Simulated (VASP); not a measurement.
# K2Pt in VASP: a series of runs

K2Pt is run at these levels: r2SCAN; tasks: single point.

Everything below comes from runs of VASP 6.6.1. Logs are shortened: lines on timing, memory, paths and dates and some standing lists are left out, and cuts for length are marked.

**1. The cell of the first run**

It takes space group Fm-3m (No. 225, cubic). The conventional cell has a = 7.563 Å, b = 7.563 Å, c = 7.563 Å, α = 90.00°, β = 90.00°, γ = 90.00°. Within 4.3 Å of K (site symmetry -43m) lie 4 Pt at 3.27 Å and 6 K at 3.78 Å. Pt (site symmetry m-3m) has 8 K at 3.27 Å within 4.3 Å.

**2. Single point, r2SCAN**

The input, POSCAR:

```
K2Pt
1.0
    0.0000000000      3.7814630000      3.7814630000
    3.7814630000      0.0000000000      3.7814630000
    3.7814630000      3.7814630000      0.0000000000
K Pt
2 1
Direct
    0.7500000000      0.7500000000      0.7500000000
    0.2500000000      0.2500000000      0.2500000000
    0.0000000000      0.0000000000      0.0000000000
```

The input, INCAR.step1:

```
SYSTEM = K2Pt
PREC = Accurate
ENCUT = 550
ISMEAR = -1
SIGMA = 0.1
LREAL = .FALSE.
LASPH = .TRUE.
NELM = 120
NBANDS = 21
GGA = PE
ALGO = Normal
EDIFF = 1E-5
LWAVE = .TRUE.
LCHARG = .FALSE.
GGA_COMPAT = .FALSE.
```

The input, INCAR.step2:

```
SYSTEM = K2Pt
PREC = Accurate
ENCUT = 550
EDIFF = 1E-6
ISMEAR = -1
SIGMA = 0.1
LREAL = .FALSE.
LASPH = .TRUE.
NELM = 120
ALGO = Normal
ISIF = 2
LWAVE = .FALSE.
LCHARG = .FALSE.
METAGGA = R2SCAN
LMIXTAU = .TRUE.
NBANDS = 21
ISTART = 1
GGA_COMPAT = .FALSE.
```

The input, KPOINTS:

```
regular mesh
0
G
  3 3 3
  0 0 0
```

Potentials or basis: VASP PAW PBE potentials, release 64 (K_sv, Pt).

The run is started by

```bash
$ cat potpaw_PBE.64/K_sv/POTCAR potpaw_PBE.64/Pt/POTCAR > POTCAR
$ cp INCAR.step1 INCAR
$ mpirun -np 1 vasp_std > vasp.out
$ cp INCAR.step2 INCAR
$ mpirun -np 1 vasp_std > vasp.out
```

OUTCAR:

```text
SYSTEM = K2Pt
   PREC = Accurate
   ENCUT = 550
   EDIFF = 1E-6
   ISMEAR = -1
   LREAL = .FALSE.
   LASPH = .TRUE.
   NELM = 120
   ISIF = 2
   METAGGA = R2SCAN
   ISTART = 1

 ion  position               nearest neighbor table
   1  0.750  0.750  0.750-   3 3.27   3 3.27   3 3.27   3 3.27   2 3.78   2 3.78   2 3.78   2 3.78
                             2 3.78   2 3.78
   2  0.250  0.250  0.250-   3 3.27   3 3.27   3 3.27   3 3.27   1 3.78   1 3.78   1 3.78   1 3.78
                             1 3.78   1 3.78
   3  0.000  0.000  0.000-   1 3.27   1 3.27   1 3.27   2 3.27   2 3.27   2 3.27   2 3.27   1 3.27

  LATTYP: Found a face centered cubic cell.
 ALAT       =     7.5629260000

  Lattice vectors:

 A1 = (   0.0000000000,   3.7814630000,   3.7814630000)
 A2 = (   3.7814630000,   0.0000000000,   3.7814630000)
 A3 = (   3.7814630000,   3.7814630000,   0.0000000000)

Analysis of symmetry for initial positions (statically):
=====================================================================
 Subroutine PRICEL returns:
 Original cell was already a primitive cell.

 Routine SETGRP: Setting up the symmetry group for a
 face centered cubic supercell.

 Subroutine GETGRP returns: Found 48 space group operations
 (whereof 48 operations were pure point group operations)
 out of a pool of 48 trial point group operations.

The static configuration has the point symmetry O_h .

Analysis of symmetry for dynamics (positions and initial velocities):
=====================================================================
 Subroutine PRICEL returns:
 Original cell was already a primitive cell.

 Routine SETGRP: Setting up the symmetry group for a
 face centered cubic supercell.

 Subroutine GETGRP returns: Found 48 space group operations
 (whereof 48 operations were pure point group operations)
 out of a pool of 48 trial point group operations.

The dynamic configuration has the point symmetry O_h .

 Subroutine INISYM returns: Found 48 space group operations
 (whereof 48 operations are pure point group operations),
 and found     1 'primitive' translations

----------------------------------------------------------------------------------------

                                     Primitive cell

  volume of cell :     108.1458

  direct lattice vectors                    reciprocal lattice vectors
     0.000000000  3.781463000  3.781463000    -0.132223957  0.132223957  0.132223957
     3.781463000  0.000000000  3.781463000     0.132223957 -0.132223957  0.132223957
     3.781463000  3.781463000  0.000000000     0.132223957  0.132223957 -0.132223957

  length of vectors
     5.347796260  5.347796260  5.347796260     0.229018611  0.229018611  0.229018611

  position of ions in fractional coordinates (direct lattice)
     0.750000000  0.750000000  0.750000000
     0.250000000  0.250000000  0.250000000
     0.000000000  0.000000000  0.000000000

  ion indices of the primitive-cell ions
   primitive index   ion index
                 1           1
                 2           2
                 3           3

----------------------------------------------------------------------------------------

 KPOINTS: regular mesh

Automatic generation of k-mesh.
 Grid dimensions read from file:
 generate k-points for:    3    3    3

 Generating k-lattice:

  Cartesian coordinates                     Fractional coordinates (reciprocal lattice)
    -0.044074652  0.044074652  0.044074652     0.333333333  0.000000000  0.000000000
     0.044074652 -0.044074652  0.044074652     0.000000000  0.333333333  0.000000000
     0.044074652  0.044074652 -0.044074652     0.000000000  0.000000000  0.333333333

  Length of vectors
     0.076339537  0.076339537  0.076339537

  Shift w.r.t. Gamma in fractional coordinates (k-lattice)
     0.000000000  0.000000000  0.000000000

 Subroutine IBZKPT returns following result:
 ===========================================

 Found      4 irreducible k-points:

 Following reciprocal coordinates:
            Coordinates               Weight
  0.000000  0.000000  0.000000      1.000000
  0.333333  0.000000  0.000000      8.000000
  0.333333  0.333333  0.000000      6.000000
 -0.333333  0.333333  0.000000     12.000000
   k-points           NKPTS =      4   k-points in BZ     NKDIM =      4   number of bands    NBANDS=     21
   number of dos      NEDOS =    301   number of ions     NIONS =      3
   total plane-waves  NPLWV =  74088
   dimension x,y,z NGX =    42 NGY =   42 NGZ =   42
   dimension x,y,z NGXF=    84 NGYF=   84 NGZF=   84
   ions per type =               2   1
   NGX,Y,Z   is equivalent  to a cutoff of  13.06, 13.06, 13.06 a.u.
   NGXF,Y,Z  is equivalent  to a cutoff of  26.11, 26.11, 26.11 a.u.
 SYSTEM =  K2Pt
   PREC   = accura    normal or accurate (medium, high low for compatibility)
   ISTART =      1    job   : 0-new  1-cont  2-samecut
   ICHARG =      0    charge: 1-file 2-atom 10-const
   ISPIN  =      1    spin polarized calculation?
   LNONCOLLINEAR =      F non collinear calculations
   LSORBIT =      F    spin-orbit coupling
   LASPH  =      T    aspherical Exc in radial PAW
   ENCUT  =  550.0 eV  40.42 Ry    6.36 a.u.  10.23 10.23 10.23*2*pi/ulx,y,z
   NELM   =    120;   NELMIN=  2; NELMDL=  0     # of ELM steps
   EDIFF  = 0.1E-05   stopping-criterion for ELM
   LREAL  =      F    real-space projection
   EDIFFG = 0.1E-04   stopping-criterion for IOM
   NSW    =      0    number of steps for IOM
   IBRION =     -1    ionic relax: 0-MD 1-quasi-New 2-CG
   NFREE  =      0    steps in history (QN), initial steepest desc. (CG)
   ISIF   =      2    stress and relaxation
   ISYM   =      2    0-nonsym 1-usesym 2-fastsym
   POTIM  = 0.5000    time-step for ionic-motion
   TEBEG  =    0.0;   TEEND  =   0.0 temperature during run
   PSTRESS=    0.0 pullay stress
   NELECT =      28.0000    total number of electrons
   NUPDOWN=      -1.0000    fix difference up-down
   EMIN   =  10.00;   EMAX   =-10.00  energy-range for DOS
   EFERMI =   0.00;   METHOD = LEGACY
   ISMEAR =    -1;   SIGMA  =   0.10  broadening in eV -4-tet -1-fermi 0-gaus
   EFERMI_NEDOS =   21; number of points for ismear=-14 and -15
   IALGO  =     38    algorithm
   IMIX   =      4    mixing-type and parameters
     AMIX     =   0.40;   BMIX     =  1.00
     AMIX_MAG =   1.60;   BMIX_MAG =  1.00
  volume/ion in A,a.u.               =      36.05       243.27
  Fermi-wavevector in a.u.,A,eV,Ry     =   1.043416  1.971771 14.812904  1.088718
  Thomas-Fermi vector in A             =   2.178125
   LORBIT       =      0    0 simple, 1 ext, 2 COOP (PROOUT), +10 PAW based schemes
   METAGGA = R2SCAN    functional components
   LHFCALC =     F    Hartree Fock is set to
   AEXX    =    0.0000 exact exchange contribution
   IVDW    =     0    specifies the selected vdW correction
   LEPSILON=     F    determine dielectric tensor
   LRPA    =     F    only Hartree local field effects (RPA)
 non-spin polarized calculation
  energy-cutoff  :      550.00
  volume of cell :      108.15
 maximum number of plane-waves:      3173
 NGX is ok and might be reduce to    42
   NGX = 21   NGY = 21   NGZ = 21

 number of electron      28.0000003 magnetization

 Free energy of the ion-electron system (eV)
  ---------------------------------------------------
  ext. energy  EPLUGINS =         0.00000000
  ---------------------------------------------------
  free energy    TOTEN  =       -63.62482902 eV

  energy without entropy =      -63.62468625  energy(sigma->0) =      -63.62475763

 E-fermi :   1.3347     XC(G=0):  -7.9984

 val. band max:        0.1946354849   @ k =   0.3333   0.3333   0.0000
 cond. band min:       2.2710775263   @ k =   0.3333   0.0000   0.0000
 fundamental gap:      2.0764420414
 Fermi energy:         1.3347259816

 k-point     1 :       0.0000    0.0000    0.0000
  band No.  band energies     occupation
      1     -30.9248      2.00000
      2     -30.8618      2.00000
      3     -13.7539      2.00000
      4     -13.7539      2.00000
      5     -13.7539      2.00000
      6     -13.5418      2.00000
[... 13 lines left out ...]
     20       6.5738      0.00000
     21       9.8407      0.00000

 k-point     2 :       0.3333    0.0000    0.0000
  band No.  band energies     occupation
      1     -30.9084      2.00000
      2     -30.8771      2.00000
      3     -13.7129      2.00000
      4     -13.7038      2.00000
      5     -13.7038      2.00000
      6     -13.6175      2.00000
[... 13 lines left out ...]
     20       7.2112      0.00000
     21       7.7567      0.00000

 k-point     3 :       0.3333    0.3333    0.0000
  band No.  band energies     occupation
      1     -30.9081      2.00000
      2     -30.8770      2.00000
      3     -13.7783      2.00000
      4     -13.7783      2.00000
      5     -13.7743      2.00000
      6     -13.5574      2.00000
[... 13 lines left out ...]
     20       7.0918      0.00000
     21       8.1029      0.00000

 k-point     4 :      -0.3333    0.3333    0.0000
  band No.  band energies     occupation
      1     -30.8924      2.00000
      2     -30.8923      2.00000
      3     -13.8204      2.00000
      4     -13.7418      2.00000
      5     -13.7266      2.00000
      6     -13.5816      2.00000
[... 13 lines left out ...]
     20       7.0795      0.00000
     21       7.2557      0.00000

------------------------ aborting loop because EDIFF is reached ----------------------------------------

  FORCE on cell =-STRESS in cart. coord.  units (eV):
  Direction    XX          YY          ZZ          XY          YZ          ZX
  --------------------------------------------------------------------------------------
  -------------------------------------------------------------------------------------
  Total       -0.0306129     -0.0306129     -0.0306129      0.0000000     -0.0000000     -0.0000000
  in kB       -0.4535290     -0.4535290     -0.4535290      0.0000000     -0.0000000     -0.0000000
  external PRESSURE =      -0.4535290 kB  Pullay stress =       0.0000000 kB

 VOLUME and BASIS-vectors are now :
 -----------------------------------------------------------------------------
  energy-cutoff  :      550.00
  volume of cell :      108.15
      direct lattice vectors                 reciprocal lattice vectors
     0.000000000  3.781463000  3.781463000    -0.132223957  0.132223957  0.132223957
     3.781463000  0.000000000  3.781463000     0.132223957 -0.132223957  0.132223957
     3.781463000  3.781463000  0.000000000     0.132223957  0.132223957 -0.132223957

 POSITION                                       TOTAL-FORCE (eV/Angst)
 -----------------------------------------------------------------------------------
      5.67219      5.67219      5.67219        -0.000000      0.000000     -0.000000
      1.89073      1.89073      1.89073         0.000000     -0.000000      0.000000
      0.00000      0.00000      0.00000        -0.000000      0.000000     -0.000000
 -----------------------------------------------------------------------------------
    total drift:                               -0.000000     -0.000000     -0.000000

  FREE ENERGIE OF THE ION-ELECTRON SYSTEM (eV)
  ---------------------------------------------------
  free  energy   TOTEN  =       -63.6248290160 eV

  energy  without entropy=      -63.6246862496  energy(sigma->0) =      -63.62475763
```

Run time: 64 s. Hardware: 1 thread of Intel Xeon (Emerald Rapids), shared host; peak memory 0.28 GiB.

Results:

```yaml
Free_energy: -63.6248 eV
Pressure: 0.0 GPa
Band_gap_on_the_k_mesh: 2.08 eV (least direct gap 2.09 eV)
```

Levels at points of the mesh, in eV from the valence-band top:
| k point | band 11 | band 12 | band 13 | band 14 | band 15 | band 16 | band 17 | band 18 |
| --- | --- | --- | --- | --- | --- | --- | --- | --- |
| (0.00, 0.00, 0.00) | -0.14 | 0.00 | 0.00 | 0.00 | 3.80 | 3.80 | 3.80 | 5.76 |

Caveat: the k points lie up to 0.48 Å⁻¹ apart; the PAW data sets were made with another functional, which shifts forces and pressure a little; spin-orbit coupling is left out, which moves the levels of the heavy elements; an odd mesh through Γ misses points on the zone boundary, where band edges can lie.

**3. Single point, r2SCAN**

The input, POSCAR:

```
K2Pt
1.0
    0.0000000000      3.7814630000      3.7814630000
    3.7814630000      0.0000000000      3.7814630000
    3.7814630000      3.7814630000      0.0000000000
K Pt
2 1
Direct
    0.7446766609      0.7575538981      0.7480494447
    0.2503813933      0.2448343373      0.2603132744
    0.0009904603     -0.0004786454     -0.0016760529
```

The input, INCAR.step1:

```
ALGO = Normal
EDIFF = 1E-5
ENCUT = 550
GGA = PE
GGA_COMPAT = False
ISMEAR = -1
LASPH = True
LCHARG = False
LREAL = False
LWAVE = True
NBANDS = 21
NELM = 120
PREC = Accurate
SIGMA = 0.1
```

The input, INCAR.step2:

```
ALGO = Normal
EDIFF = 1E-6
ENCUT = 550
GGA_COMPAT = False
ISIF = 2
ISMEAR = -1
ISTART = 1
LASPH = True
LCHARG = False
LMIXTAU = True
LREAL = False
LWAVE = False
METAGGA = R2SCAN
NBANDS = 21
NELM = 120
PREC = Accurate
SIGMA = 0.1
```

The input, KPOINTS:

```
k-points
0
Gamma
  3 3 3
```

Potentials or basis: VASP PAW PBE potentials, release 64 (K_sv, Pt).

The run is started by

```bash
$ cat potpaw_PBE.64/K_sv/POTCAR potpaw_PBE.64/Pt/POTCAR > POTCAR
$ cp INCAR.step1 INCAR
$ mpirun -np 1 vasp_std > vasp.out
$ cp INCAR.step2 INCAR
$ mpirun -np 1 vasp_std > vasp.out
```

Run time: 2.8 min. Hardware: 1 thread of Intel Xeon (Emerald Rapids), shared host; peak memory 0.29 GiB.

It converged, with:

```
Free energy            : -63.6213 eV
Pressure               : 0.0 GPa
Largest force          : 0.089 eV/Å
Band gap on the k mesh : 2.06 eV (least direct gap 2.07 eV)
```

Forces in eV/Å, atoms in the order of the input:
```
K   -0.027  0.059 -0.019
K   -0.028 -0.077  0.035
Pt   0.054  0.018 -0.017
```

Stress tensor (GPa, compression positive):
```
-0.04  0.06 -0.14
 0.06 -0.03  0.00
-0.14  0.00 -0.03
```

Levels at points of the mesh, in eV from the valence-band top:
| k point | band 10 | band 11 | band 12 | band 13 | band 14 | band 15 | band 16 | band 17 | band 18 | band 19 |
| --- | --- | --- | --- | --- | --- | --- | --- | --- | --- | --- |
| (0.00, 0.00, 0.00) | -0.16 | -0.15 | -0.02 | -0.02 | -0.01 | 3.79 | 3.79 | 3.79 | 5.74 | 6.37 |

Caveat: the k points lie up to 0.48 Å⁻¹ apart; the PAW data sets were made with another functional, which shifts forces and pressure a little; spin-orbit coupling is left out, which moves the levels of the heavy elements.

(Part 1 of 2 ends here.)
